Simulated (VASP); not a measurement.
# HfTi (P-6m2) in VASP: further runs

The runs below take HfTi through single point, with PBEsol.

Program: VASP 6.6.1. These are calculated values, not measurements. Logs are shortened: lines on timing, memory, paths and dates and some standing lists are left out, and cuts for length are marked.

## Step 1: The cell of the first run

Symmetry: P-6m2, No. 187, hexagonal system. Conventional cell: a = 3.127 Å, b = 3.127 Å, c = 4.893 Å, α = 90.00°, β = 90.00°, γ = 120.00°. Within 4.0 Å of Hf (site symmetry -6m2) lie 6 Ti at 3.04 Å and 6 Hf at 3.13 Å. Within 4.0 Å of Ti (site symmetry -6m2) lie 6 Hf at 3.04 Å and 6 Ti at 3.13 Å.

## Step 2: Single point, PBEsol

INCAR reads:

```
ALGO = Normal
EDIFF = 1E-6
ENCUT = 520
GGA = PS
ISIF = 2
ISMEAR = -1
LASPH = True
LCHARG = False
LREAL = False
LWAVE = False
NBANDS = 18
NELM = 80
PREC = Accurate
SIGMA = 0.1
```

KPOINTS reads:

```
k-points
0
Gamma
  11 11 6
```

POSCAR reads:

```
HfTi
1.0
    3.1267598678      0.0000000000      0.0000000000
   -1.5633799339      2.7078539149      0.0000000000
    0.0000000000      0.0000000000      4.8928091693
Hf Ti
1 1
Direct
    0.6666666667      0.3333333333      0.5000000000
    0.3333333333      0.6666666667      0.0000000000
```

Potentials or basis: VASP PAW PBE potentials, release 64 (Hf_pv, Ti_sv).

The run is started by

```
$ cat potpaw_PBE.64/Hf_pv/POTCAR potpaw_PBE.64/Ti_sv/POTCAR > POTCAR
$ mpirun -np 1 vasp_std > vasp.out
```

OUTCAR:

```text
EDIFF = 1E-6
   ENCUT = 520
   GGA = PS
   ISIF = 2
   ISMEAR = -1
   LASPH = True
   LREAL = False
   NELM = 80
   PREC = Accurate

 ion  position               nearest neighbor table
   1  0.667  0.333  0.500-   2 3.04   2 3.04   2 3.04   2 3.04   2 3.04   2 3.04
   2  0.333  0.667  0.000-   1 3.04   1 3.04   1 3.04   1 3.04   1 3.04   1 3.04

  LATTYP: Found a hexagonal cell.
 ALAT       =     3.1267598678
 C/A-ratio  =     1.5648176950

  Lattice vectors:

 A1 = (   3.1267598678,   0.0000000000,   0.0000000000)
 A2 = (  -1.5633799339,   2.7078539149,   0.0000000000)
 A3 = (   0.0000000000,   0.0000000000,   4.8928091693)

Analysis of symmetry for initial positions (statically):
=====================================================================
 Subroutine PRICEL returns:
 Original cell was already a primitive cell.

 Routine SETGRP: Setting up the symmetry group for a
 hexagonal supercell.

 Subroutine GETGRP returns: Found 12 space group operations
 (whereof 12 operations were pure point group operations)
 out of a pool of 24 trial point group operations.

The static configuration has the point symmetry D_3h.

Analysis of symmetry for dynamics (positions and initial velocities):
=====================================================================
 Subroutine PRICEL returns:
 Original cell was already a primitive cell.

 Routine SETGRP: Setting up the symmetry group for a
 hexagonal supercell.

 Subroutine GETGRP returns: Found 12 space group operations
 (whereof 12 operations were pure point group operations)
 out of a pool of 24 trial point group operations.

The dynamic configuration has the point symmetry D_3h.

 Subroutine INISYM returns: Found 12 space group operations
 (whereof 12 operations are pure point group operations),
 and found     1 'primitive' translations

----------------------------------------------------------------------------------------

                                     Primitive cell

  volume of cell :      41.4265

  direct lattice vectors                    reciprocal lattice vectors
     3.126759868  0.000000000  0.000000000     0.319819891  0.184648070  0.000000000
    -1.563379934  2.707853915  0.000000000     0.000000000  0.369296141  0.000000000
     0.000000000  0.000000000  4.892809169     0.000000000  0.000000000  0.204381566

  length of vectors
     3.126759868  3.126760247  4.892809169     0.369296185  0.369296141  0.204381566

  position of ions in fractional coordinates (direct lattice)
     0.666666667  0.333333333  0.500000000
     0.333333333  0.666666667  0.000000000

  ion indices of the primitive-cell ions
   primitive index   ion index
                 1           1
                 2           2

----------------------------------------------------------------------------------------

 KPOINTS: k-points

Automatic generation of k-mesh.
 Grid dimensions read from file:
 generate k-points for:   11   11    6

 Generating k-lattice:

  Cartesian coordinates                     Fractional coordinates (reciprocal lattice)
     0.029074536  0.016786188  0.000000000     0.090909091 -0.000000000  0.000000000
     0.000000000  0.033572376  0.000000000     0.000000000  0.090909091  0.000000000
     0.000000000  0.000000000  0.034063594     0.000000000  0.000000000  0.166666667

  Length of vectors
     0.033572380  0.033572376  0.034063594

  Shift w.r.t. Gamma in fractional coordinates (k-lattice)
     0.000000000  0.000000000  0.000000000

 Subroutine IBZKPT returns following result:
 ===========================================

 Found     64 irreducible k-points:

 Following reciprocal coordinates:
            Coordinates               Weight
  0.000000  0.000000  0.000000      1.000000
  0.090909 -0.000000  0.000000      6.000000
  0.181818  0.000000  0.000000      6.000000
  0.272727  0.000000  0.000000      6.000000
  0.363636  0.000000  0.000000      6.000000
  0.454545 -0.000000  0.000000      6.000000
[... 16 lines left out ...]
  0.090909  0.090909  0.166667     12.000000
  0.181818  0.090909  0.166667     24.000000
 [... further k-points ...]
   k-points           NKPTS =     64   k-points in BZ     NKDIM =     64   number of bands    NBANDS=     18
   number of dos      NEDOS =    301   number of ions     NIONS =      2
   total plane-waves  NPLWV =  20736
   dimension x,y,z NGX =    24 NGY =   24 NGZ =   36
   dimension x,y,z NGXF=    48 NGYF=   48 NGZF=   72
   ions per type =               1   1
   NGX,Y,Z   is equivalent  to a cutoff of  12.76, 12.76, 12.23 a.u.
   NGXF,Y,Z  is equivalent  to a cutoff of  25.52, 25.52, 24.46 a.u.
 SYSTEM =  unknown system
   PREC   = accura    normal or accurate (medium, high low for compatibility)
   ISTART =      0    job   : 0-new  1-cont  2-samecut
   ICHARG =      2    charge: 1-file 2-atom 10-const
   ISPIN  =      1    spin polarized calculation?
   LNONCOLLINEAR =      F non collinear calculations
   LSORBIT =      F    spin-orbit coupling
   LASPH  =      T    aspherical Exc in radial PAW
   ENCUT  =  520.0 eV  38.22 Ry    6.18 a.u.   5.81  5.81  9.10*2*pi/ulx,y,z
   NELM   =     80;   NELMIN=  2; NELMDL= -5     # of ELM steps
   EDIFF  = 0.1E-05   stopping-criterion for ELM
   LREAL  =      F    real-space projection
   EDIFFG = 0.1E-04   stopping-criterion for IOM
   NSW    =      0    number of steps for IOM
   IBRION =     -1    ionic relax: 0-MD 1-quasi-New 2-CG
   NFREE  =      0    steps in history (QN), initial steepest desc. (CG)
   ISIF   =      2    stress and relaxation
   ISYM   =      2    0-nonsym 1-usesym 2-fastsym
   POTIM  = 0.5000    time-step for ionic-motion
   TEBEG  =    0.0;   TEEND  =   0.0 temperature during run
   PSTRESS=    0.0 pullay stress
   NELECT =      22.0000    total number of electrons
   NUPDOWN=      -1.0000    fix difference up-down
   EMIN   =  10.00;   EMAX   =-10.00  energy-range for DOS
   EFERMI =   0.00;   METHOD = LEGACY
   ISMEAR =    -1;   SIGMA  =   0.10  broadening in eV -4-tet -1-fermi 0-gaus
   EFERMI_NEDOS =   21; number of points for ismear=-14 and -15
   IALGO  =     38    algorithm
   IMIX   =      4    mixing-type and parameters
     AMIX     =   0.40;   BMIX     =  1.00
     AMIX_MAG =   1.60;   BMIX_MAG =  1.00
  volume/ion in A,a.u.               =      20.71       139.78
  Fermi-wavevector in a.u.,A,eV,Ry     =   1.325734  2.505274 23.913199  1.757571
  Thomas-Fermi vector in A             =   2.455173
   LORBIT       =      0    0 simple, 1 ext, 2 COOP (PROOUT), +10 PAW based schemes
   GGA     = PS    functional components
   LHFCALC =     F    Hartree Fock is set to
   AEXX    =    0.0000 exact exchange contribution
   IVDW    =     0    specifies the selected vdW correction
   LEPSILON=     F    determine dielectric tensor
   LRPA    =     F    only Hartree local field effects (RPA)
 non-spin polarized calculation
  energy-cutoff  :      520.00
  volume of cell :       41.43
 maximum number of plane-waves:      1134
 NGX is ok and might be reduce to    24
   NGX = 11   NGY = 11   NGZ = 19

 number of electron      22.0000004 magnetization

 Free energy of the ion-electron system (eV)
  ---------------------------------------------------
  ext. energy  EPLUGINS =         0.00000000
  ---------------------------------------------------
  free energy    TOTEN  =       -18.70239611 eV

  energy without entropy =      -18.62817711  energy(sigma->0) =      -18.66528661

 E-fermi :   5.8741     XC(G=0): -11.2971

 val. band max:        5.8648472787   @ k =   0.3636   0.1818   0.3333
 cond. band min:       5.9072709523   @ k =   0.0000   0.0000   0.3333
 fundamental gap:      0.0424236736
 Fermi energy:         5.8741221112

 k-point     1 :       0.0000    0.0000    0.0000
  band No.  band energies     occupation
      1     -50.9002      2.00000
      2     -27.3230      2.00000
      3     -27.0757      2.00000
      4     -27.0757      2.00000
      5     -24.5407      2.00000
      6     -24.1531      2.00000
[... 10 lines left out ...]
     17       7.6876      0.00000
     18      10.6312      0.00000

 k-point     2 :       0.0909   -0.0000    0.0000
  band No.  band energies     occupation
      1     -50.8976      2.00000
      2     -27.3174      2.00000
      3     -27.0961      2.00000
      4     -27.0806      2.00000
      5     -24.5361      2.00000
      6     -24.2112      2.00000
[... 10 lines left out ...]
     17       7.9198      0.00000
     18      10.6559      0.00000

 k-point     3 :       0.1818    0.0000    0.0000
  band No.  band energies     occupation
      1     -50.8905      2.00000
      2     -27.3025      2.00000
      3     -27.1505      2.00000
      4     -27.0937      2.00000
      5     -24.5235      2.00000
      6     -24.3644      2.00000
[... 10 lines left out ...]
     17       8.6101      0.00000
     18      10.7066      0.00000

 k-point     4 :       0.2727    0.0000    0.0000
  band No.  band energies     occupation
      1     -50.8813      2.00000
      2     -27.2829      2.00000
      3     -27.2212      2.00000
      4     -27.1109      2.00000
      5     -24.5592      2.00000
      6     -24.5069      2.00000
[... 375 lines left out ...]
      4     -27.1355      2.00000
      5     -24.8295      2.00000
      6     -24.4800      2.00000
[... 10 lines left out ...]
     17      10.2979      0.00000
     18      12.3723      0.00000

 k-point    23 :       0.0909    0.0909    0.1667
  band No.  band energies     occupation
      1     -50.8928      2.00000
      2     -27.3010      2.00000
      3     -27.1326      2.00000
      4     -27.0906      2.00000
      5     -24.5373      2.00000
      6     -24.3124      2.00000
[... 10 lines left out ...]
     17       8.5397      0.00000
     18      10.6018      0.00000

 k-point    24 :       0.1818    0.0909    0.1667
  band No.  band energies     occupation
      1     -50.8846      2.00000
      2     -27.2866      2.00000
      3     -27.1925      2.00000
      4     -27.1088      2.00000
      5     -24.5200      2.00000
      6     -24.4751      2.00000
[... 10 lines left out ...]
     17       9.4101      0.00000
     18      10.5133      0.00000

 [... further k-points ...]

------------------------ aborting loop because EDIFF is reached ----------------------------------------

  FORCE on cell =-STRESS in cart. coord.  units (eV):
  Direction    XX          YY          ZZ          XY          YZ          ZX
  --------------------------------------------------------------------------------------
  -------------------------------------------------------------------------------------
  Total       -1.8466346     -1.8466352     -1.9345914      0.0000000     -0.0000000      0.0000000
  in kB      -71.4189599    -71.4189830    -74.8207039      0.0000000     -0.0000000      0.0000000
  external PRESSURE =     -72.5528823 kB  Pullay stress =       0.0000000 kB

 VOLUME and BASIS-vectors are now :
 -----------------------------------------------------------------------------
  energy-cutoff  :      520.00
  volume of cell :       41.43
      direct lattice vectors                 reciprocal lattice vectors
     3.126759868  0.000000000  0.000000000     0.319819891  0.184648070  0.000000000
    -1.563379934  2.707853915  0.000000000     0.000000000  0.369296141  0.000000000
     0.000000000  0.000000000  4.892809169     0.000000000  0.000000000  0.204381566

 POSITION                                       TOTAL-FORCE (eV/Angst)
 -----------------------------------------------------------------------------------
      1.56338      0.90262      2.44640         0.000000     -0.000000      0.000000
     -0.00000      1.80524      0.00000        -0.000000      0.000000      0.000000
 -----------------------------------------------------------------------------------
    total drift:                                0.000000      0.000000     -0.000000

  FREE ENERGIE OF THE ION-ELECTRON SYSTEM (eV)
  ---------------------------------------------------
  free  energy   TOTEN  =       -18.7023961074 eV

  energy  without entropy=      -18.6281771121  energy(sigma->0) =      -18.66528661
```

Run time: 22 s. Hardware: 1 thread of Intel Xeon Platinum 8488C (Sapphire Rapids), shared host; peak memory 0.18 GiB.

What came out:

| Quantity | Value |
| --- | --- |
| Free energy | -18.7024 eV |
| Pressure | -7.3 GPa |
| Band gap on the k mesh | zero (band 11 reaches 6.65 eV, above the bottom of band 12 at 5.62 eV) |

Levels at points of the mesh, in eV from the Fermi level:
| k point | band 8 | band 9 | band 10 | band 11 | band 12 | band 13 | band 14 | band 15 |
| --- | --- | --- | --- | --- | --- | --- | --- | --- |
| (0.00, 0.00, 0.00) | -6.76 | -3.00 | 0.76 | 0.77 | 0.77 | 1.11 | 1.55 | 1.55 |
| (0.00, 0.00, 0.50) | -5.49 | -4.07 | 0.09 | 0.32 | 0.64 | 0.64 | 0.85 | 0.85 |

Caveat: the PAW data sets were made with another functional, which shifts forces and pressure a little; spin-orbit coupling is left out, which moves the levels of the heavy elements.

## Step 3: Single point, PBEsol

This run uses another cell than the first one, of 21.11 Å³/atom, 1.019 times its volume.

INCAR reads:

```
PREC = Accurate
ENCUT = 520
EDIFF = 1E-6
ISMEAR = -1
SIGMA = 0.1
LREAL = F
LASPH = T
NELM = 80
ALGO = Normal
ISIF = 2
LWAVE = F
LCHARG = T
GGA = PS
LELF = T
LVHAR = T
NBANDS = 18
```

KPOINTS reads:

```
regular mesh
0
Gamma
  11 11 6
```

POSCAR reads:

```
HfTi
1.0
    3.1466760727      0.0000000000      0.0000000000
   -1.5733380363      2.7251018571      0.0000000000
    0.0000000000      0.0000000000      4.9239743992
Hf Ti
1 1
Direct
    0.6666666667      0.3333333333      0.5000000000
    0.3333333333      0.6666666667      0.0000000000
```

Potentials or basis: VASP PAW PBE potentials, release 64 (Hf_pv, Ti_sv).

The run is started by

```
$ cat potpaw_PBE.64/Hf_pv/POTCAR potpaw_PBE.64/Ti_sv/POTCAR > POTCAR
$ mpirun -np 1 vasp_std > vasp.out
```

Run time: 24 s. Hardware: 1 thread of Intel Xeon Platinum 8488C (Sapphire Rapids), shared host; peak memory 0.19 GiB.

It converged, with:

| Item | Value |
| --- | --- |
| Free energy | -18.6626 eV |
| Pressure | -8.9 GPa |
| Band gap on the k mesh | zero (band 11 reaches 6.48 eV, above the bottom of band 12 at 5.47 eV) |

Stress tensor (GPa, compression positive):
```
-8.75  0.00  0.00
 0.00 -8.75  0.00
 0.00  0.00 -9.11
```

Levels at points of the mesh, in eV from the Fermi level:
```
           k point  band 9  band 10  band 11  band 12  band 13  band 14
(0.00, 0.00, 0.00)   -2.95     0.71     0.76     0.76     1.09     1.52
(0.00, 0.00, 0.50)   -4.05     0.09     0.32     0.63     0.63     0.85
```

Caveat: the PAW data sets were made with another functional, which shifts forces and pressure a little; spin-orbit coupling is left out, which moves the levels of the heavy elements.
